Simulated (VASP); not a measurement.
# TeAs (Pm-3m) in VASP: single point with r2SCAN

Aim: the single point of TeAs with r2SCAN.

All numbers are computed with VASP 6.6.1; they aren't measurements. Logs are shortened: lines on timing, memory, paths and dates and some standing lists are left out, and cuts for length are marked.

### Step 1. The cell of the first run

Symmetry: Pm-3m, No. 221, cubic system. The conventional cell has a = 3.739 Å, b = 3.739 Å, c = 3.739 Å, α = 90.00°, β = 90.00°, γ = 90.00°. Te (site symmetry m-3m) has 8 As at 3.24 Å and 6 Te at 3.74 Å within 4.3 Å. As (site symmetry m-3m) has 8 Te at 3.24 Å and 6 As at 3.74 Å within 4.3 Å.

### Step 2. Single point, r2SCAN

Contents of POSCAR:

```
TeAs
1.0
   -1.2463420408      2.4926840816      2.4926840816
    2.4926840816     -1.2463420408      2.4926840816
    2.4926840816      2.4926840816     -1.2463420408
Te As
1 1
Direct
    0.5000000000      0.5000000000      0.5000000000
    0.0000000000      0.0000000000      0.0000000000
```

Contents of INCAR.step1:

```
SYSTEM = TeAs
PREC     = Accurate       ! precision mode
ENCUT    = 520            ! plane-wave cutoff, eV
ISMEAR   = 0              ! smearing method
SIGMA    = 0.15           ! smearing width, eV
LREAL    = .FALSE.        ! projectors in reciprocal space
LASPH    = .TRUE.         ! aspherical terms in the spheres
NELM     = 100            ! most SCF steps
NBANDS   = 12             ! bands
GGA      = PE             ! functional
ALGO     = Normal         ! electronic algorithm
EDIFF    = 1E-4           ! SCF threshold, eV
LWAVE    = .TRUE.         ! write WAVECAR
LCHARG   = .FALSE.        ! write CHGCAR
```

Contents of INCAR.step2:

```
SYSTEM = TeAs
PREC     = Accurate       ! precision mode
ENCUT    = 520            ! plane-wave cutoff, eV
EDIFF    = 1E-6           ! SCF threshold, eV
ISMEAR   = 0              ! smearing method
SIGMA    = 0.15           ! smearing width, eV
LREAL    = .FALSE.        ! projectors in reciprocal space
LASPH    = .TRUE.         ! aspherical terms in the spheres
NELM     = 100            ! most SCF steps
ALGO     = Normal         ! electronic algorithm
ISIF     = 2              ! what is computed and relaxed
LWAVE    = .FALSE.        ! write WAVECAR
LCHARG   = .FALSE.        ! write CHGCAR
METAGGA  = R2SCAN         ! meta-GGA
LMIXTAU  = .TRUE.       
NBANDS   = 12             ! bands
ISTART   = 1
```

Contents of KPOINTS:

```
Automatic mesh
0
G
  16 16 16
  0 0 0
```

Potentials or basis: VASP PAW PBE potentials, release 64 (Te, As).

Run with:

```bash
> cat potpaw_PBE.64/Te/POTCAR potpaw_PBE.64/As/POTCAR > POTCAR
> cp INCAR.step1 INCAR
> mpirun -np 1 vasp_std > vasp.out
> cp INCAR.step2 INCAR
> mpirun -np 1 vasp_std > vasp.out
```

OUTCAR:

```text
SYSTEM = TeAs
   PREC = Accurate
   ENCUT = 520
   EDIFF = 1E-6
   ISMEAR = 0
   LREAL = .FALSE.
   LASPH = .TRUE.
   NELM = 100
   ISIF = 2
   METAGGA = R2SCAN
   ISTART = 1

 ion  position               nearest neighbor table
   1  0.500  0.500  0.500-   2 3.24   2 3.24   2 3.24   2 3.24   2 3.24   2 3.24   2 3.24   2 3.24

   2  0.000  0.000  0.000-   1 3.24   1 3.24   1 3.24   1 3.24   1 3.24   1 3.24   1 3.24   1 3.24

  LATTYP: Found a simple cubic cell.
 ALAT       =     3.7390261224

  Lattice vectors:

 A1 = (  -1.2463420408,   2.4926840816,   2.4926840816)
 A2 = (   2.4926840816,  -1.2463420408,   2.4926840816)
 A3 = (   2.4926840816,   2.4926840816,  -1.2463420408)

Analysis of symmetry for initial positions (statically):
=====================================================================
 Subroutine PRICEL returns:
 Original cell was already a primitive cell.

 Routine SETGRP: Setting up the symmetry group for a
 simple cubic supercell.

 Subroutine GETGRP returns: Found 48 space group operations
 (whereof 48 operations were pure point group operations)
 out of a pool of 48 trial point group operations.

The static configuration has the point symmetry O_h .

Analysis of symmetry for dynamics (positions and initial velocities):
=====================================================================
 Subroutine PRICEL returns:
 Original cell was already a primitive cell.

 Routine SETGRP: Setting up the symmetry group for a
 simple cubic supercell.

 Subroutine GETGRP returns: Found 48 space group operations
 (whereof 48 operations were pure point group operations)
 out of a pool of 48 trial point group operations.

The dynamic configuration has the point symmetry O_h .

 Subroutine INISYM returns: Found 48 space group operations
 (whereof 48 operations are pure point group operations),
 and found     1 'primitive' translations

----------------------------------------------------------------------------------------

                                     Primitive cell

  volume of cell :      52.2728

  direct lattice vectors                    reciprocal lattice vectors
    -1.246342041  2.492684082  2.492684082    -0.089149774  0.178299548  0.178299548
     2.492684082 -1.246342041  2.492684082     0.178299548 -0.089149774  0.178299548
     2.492684082  2.492684082 -1.246342041     0.178299548  0.178299548 -0.089149774

  length of vectors
     3.739026122  3.739026122  3.739026122     0.267449322  0.267449322  0.267449322

  position of ions in fractional coordinates (direct lattice)
     0.500000000  0.500000000  0.500000000
     0.000000000  0.000000000  0.000000000

  ion indices of the primitive-cell ions
   primitive index   ion index
                 1           1
                 2           2

----------------------------------------------------------------------------------------

 KPOINTS: Automatic mesh

Automatic generation of k-mesh.
 Grid dimensions read from file:
 generate k-points for:   16   16   16

 Generating k-lattice:

  Cartesian coordinates                     Fractional coordinates (reciprocal lattice)
    -0.005571861  0.011143722  0.011143722     0.062500000  0.000000000  0.000000000
     0.011143722 -0.005571861  0.011143722     0.000000000  0.062500000  0.000000000
     0.011143722  0.011143722 -0.005571861     0.000000000  0.000000000  0.062500000

  Length of vectors
     0.016715583  0.016715583  0.016715583

  Shift w.r.t. Gamma in fractional coordinates (k-lattice)
     0.000000000  0.000000000  0.000000000

 Subroutine IBZKPT returns following result:
 ===========================================

 Found    165 irreducible k-points:

 Following reciprocal coordinates:
            Coordinates               Weight
  0.000000  0.000000  0.000000      1.000000
  0.062500  0.000000  0.000000      6.000000
  0.125000  0.000000  0.000000      6.000000
  0.187500  0.000000  0.000000      6.000000
  0.250000  0.000000  0.000000      6.000000
  0.312500  0.000000  0.000000      6.000000
[... 16 lines left out ...]
  0.437500  0.125000  0.000000     24.000000
  0.500000  0.125000  0.000000     12.000000
 [... further k-points ...]
   k-points           NKPTS =    165   k-points in BZ     NKDIM =    165   number of bands    NBANDS=     12
   number of dos      NEDOS =    301   number of ions     NIONS =      2
   total plane-waves  NPLWV =  21952
   dimension x,y,z NGX =    28 NGY =   28 NGZ =   28
   dimension x,y,z NGXF=    56 NGYF=   56 NGZF=   56
   ions per type =               1   1
   NGX,Y,Z   is equivalent  to a cutoff of  12.45, 12.45, 12.45 a.u.
   NGXF,Y,Z  is equivalent  to a cutoff of  24.90, 24.90, 24.90 a.u.
 SYSTEM =  TeAs
   PREC   = accura    normal or accurate (medium, high low for compatibility)
   ISTART =      1    job   : 0-new  1-cont  2-samecut
   ICHARG =      0    charge: 1-file 2-atom 10-const
   ISPIN  =      1    spin polarized calculation?
   LNONCOLLINEAR =      F non collinear calculations
   LSORBIT =      F    spin-orbit coupling
   LASPH  =      T    aspherical Exc in radial PAW
   ENCUT  =  520.0 eV  38.22 Ry    6.18 a.u.   6.95  6.95  6.95*2*pi/ulx,y,z
   NELM   =    100;   NELMIN=  2; NELMDL=  0     # of ELM steps
   EDIFF  = 0.1E-05   stopping-criterion for ELM
   LREAL  =      F    real-space projection
   EDIFFG = 0.1E-04   stopping-criterion for IOM
   NSW    =      0    number of steps for IOM
   IBRION =     -1    ionic relax: 0-MD 1-quasi-New 2-CG
   NFREE  =      0    steps in history (QN), initial steepest desc. (CG)
   ISIF   =      2    stress and relaxation
   ISYM   =      2    0-nonsym 1-usesym 2-fastsym
   POTIM  = 0.5000    time-step for ionic-motion
   TEBEG  =    0.0;   TEEND  =   0.0 temperature during run
   PSTRESS=    0.0 pullay stress
   NELECT =      11.0000    total number of electrons
   NUPDOWN=      -1.0000    fix difference up-down
   EMIN   =  10.00;   EMAX   =-10.00  energy-range for DOS
   EFERMI =   0.00;   METHOD = LEGACY
   ISMEAR =     0;   SIGMA  =   0.15  broadening in eV -4-tet -1-fermi 0-gaus
   EFERMI_NEDOS =   21; number of points for ismear=-14 and -15
   IALGO  =     38    algorithm
   IMIX   =      4    mixing-type and parameters
     AMIX     =   0.40;   BMIX     =  1.00
     AMIX_MAG =   1.60;   BMIX_MAG =  1.00
  volume/ion in A,a.u.               =      26.14       176.38
  Fermi-wavevector in a.u.,A,eV,Ry     =   0.973749  1.840120 12.900881  0.948188
  Thomas-Fermi vector in A             =   2.104154
   LORBIT       =      0    0 simple, 1 ext, 2 COOP (PROOUT), +10 PAW based schemes
   METAGGA = R2SCAN    functional components
   LHFCALC =     F    Hartree Fock is set to
   AEXX    =    0.0000 exact exchange contribution
   IVDW    =     0    specifies the selected vdW correction
   LEPSILON=     F    determine dielectric tensor
   LRPA    =     F    only Hartree local field effects (RPA)
 non-spin polarized calculation
 Gauss-broadening in eV      SIGMA  =   0.15
  energy-cutoff  :      520.00
  volume of cell :       52.27
 maximum number of plane-waves:      1427
 NGX is ok and might be reduce to    28
   NGX = 13   NGY = 13   NGZ = 13

 number of electron      11.0000002 magnetization

 Free energy of the ion-electron system (eV)
  ---------------------------------------------------
  ext. energy  EPLUGINS =         0.00000000
  ---------------------------------------------------
  free energy    TOTEN  =       -38.90309992 eV

  energy without entropy =      -38.88882396  energy(sigma->0) =      -38.89596194

 E-fermi :   6.0567     XC(G=0): -10.4176

 val. band max:        6.0523312626   @ k =   0.4375   0.3750   0.1250
 cond. band min:       6.0685554064   @ k =   0.3750   0.3125   0.3125
 fundamental gap:      0.0162241437
 Fermi energy:         6.0567403814

 k-point     1 :       0.0000    0.0000    0.0000
  band No.  band energies     occupation
      1      -8.1931      2.00000
      2      -2.3147      2.00000
      3       3.4479      2.00000
      4       3.4479      2.00000
      5       3.4479      2.00000
      6       9.8065      0.00000
      7       9.8065      0.00000
      8       9.8065      0.00000
      9      10.0888      0.00000
     10      10.0888      0.00000
     11      17.3832      0.00000
     12      17.3832      0.00000

 k-point     2 :       0.0625    0.0000    0.0000
  band No.  band energies     occupation
      1      -8.1543      2.00000
      2      -2.3933      2.00000
      3       3.4026      2.00000
      4       3.4889      2.00000
      5       3.4889      2.00000
      6       9.6124      0.00000
      7       9.7056      0.00000
      8       9.7056      0.00000
      9      10.1292      0.00000
     10      10.3347      0.00000
     11      17.3209      0.00000
     12      17.3209      0.00000

 k-point     3 :       0.1250    0.0000    0.0000
  band No.  band energies     occupation
      1      -8.0379      2.00000
      2      -2.6257      2.00000
      3       3.3111      2.00000
      4       3.6115      2.00000
      5       3.6115      2.00000
      6       9.1073      0.00000
      7       9.4155      0.00000
      8       9.4155      0.00000
      9      10.2505      0.00000
     10      11.0111      0.00000
     11      17.2177      0.00000
     12      17.2177      0.00000
[... 286 lines left out ...]
 k-point    23 :       0.4375    0.1250    0.0000
  band No.  band energies     occupation
      1      -6.2632      2.00000
      2      -5.0919      2.00000
      3       3.0282      2.00000
      4       4.1626      2.00000
      5       5.4780      2.00000
      6       6.3274      0.01071
      7       6.6177      0.00000
      8       7.4488      0.00000
      9      12.7283      0.00000
     10      13.9152      0.00000
     11      16.6421      0.00000
     12      17.1071      0.00000

 k-point    24 :       0.5000    0.1250    0.0000
  band No.  band energies     occupation
      1      -5.9429      2.00000
      2      -5.4470      2.00000
      3       3.3508      2.00000
      4       3.7477      2.00000
      5       5.8764      1.91094
      6       6.1815      0.23950
      7       6.7951      0.00000
      8       6.9398      0.00000
      9      13.1793      0.00000
     10      13.4203      0.00000
     11      17.0567      0.00000
     12      17.2716      0.00000

 [... further k-points ...]

------------------------ aborting loop because EDIFF is reached ----------------------------------------

  FORCE on cell =-STRESS in cart. coord.  units (eV):
  Direction    XX          YY          ZZ          XY          YZ          ZX
  --------------------------------------------------------------------------------------
  -------------------------------------------------------------------------------------
  Total       -1.9639807     -1.9639807     -1.9639807      0.0000000      0.0000000      0.0000000
  in kB      -60.1966481    -60.1966481    -60.1966481      0.0000000      0.0000000      0.0000000
  external PRESSURE =     -60.1966481 kB  Pullay stress =       0.0000000 kB

 VOLUME and BASIS-vectors are now :
 -----------------------------------------------------------------------------
  energy-cutoff  :      520.00
  volume of cell :       52.27
      direct lattice vectors                 reciprocal lattice vectors
    -1.246342041  2.492684082  2.492684082    -0.089149774  0.178299548  0.178299548
     2.492684082 -1.246342041  2.492684082     0.178299548 -0.089149774  0.178299548
     2.492684082  2.492684082 -1.246342041     0.178299548  0.178299548 -0.089149774

 POSITION                                       TOTAL-FORCE (eV/Angst)
 -----------------------------------------------------------------------------------
      1.86951      1.86951      1.86951        -0.000000     -0.000000     -0.000000
      0.00000      0.00000      0.00000         0.000000      0.000000      0.000000
 -----------------------------------------------------------------------------------
    total drift:                                0.000000      0.000000      0.000000

  FREE ENERGIE OF THE ION-ELECTRON SYSTEM (eV)
  ---------------------------------------------------
  free  energy   TOTEN  =       -38.9030999222 eV

  energy  without entropy=      -38.8888239565  energy(sigma->0) =      -38.89596194
```

Wall time 8.6 min (1 thread of Intel Xeon 8259CL, shared host); peak memory 0.22 GiB.

What came out:

```yaml
Free_energy: -38.9031 eV
Pressure: -6.0 GPa
Band_gap_on_the_k_mesh: zero (an odd number of electrons rules out a gap without spin polarisation)
```

Levels at points of the mesh, in eV from the Fermi level:
| k point | band 3 | band 4 | band 5 | band 6 | band 7 | band 8 |
| --- | --- | --- | --- | --- | --- | --- |
| (0.00, 0.00, 0.00) | -2.61 | -2.61 | -2.61 | 3.75 | 3.75 | 3.75 |
| (0.50, 0.00, 0.00) | -1.75 | -0.80 | -0.28 | -0.28 | 0.04 | 0.04 |
| (0.50, 0.50, 0.00) | -5.79 | -5.79 | 0.54 | 0.72 | 2.81 | 2.81 |
| (0.50, 0.50, 0.50) | -3.36 | -3.36 | -3.36 | -2.69 | -2.69 | -2.69 |

Caveat: the cell stands under tension; the PAW data sets were made with another functional, which shifts forces and pressure a little; spin-orbit coupling is left out, which moves the levels of the heavy elements; an odd number of electrons without spin polarisation forces a metal; a magnetic or distorted state may lie lower.
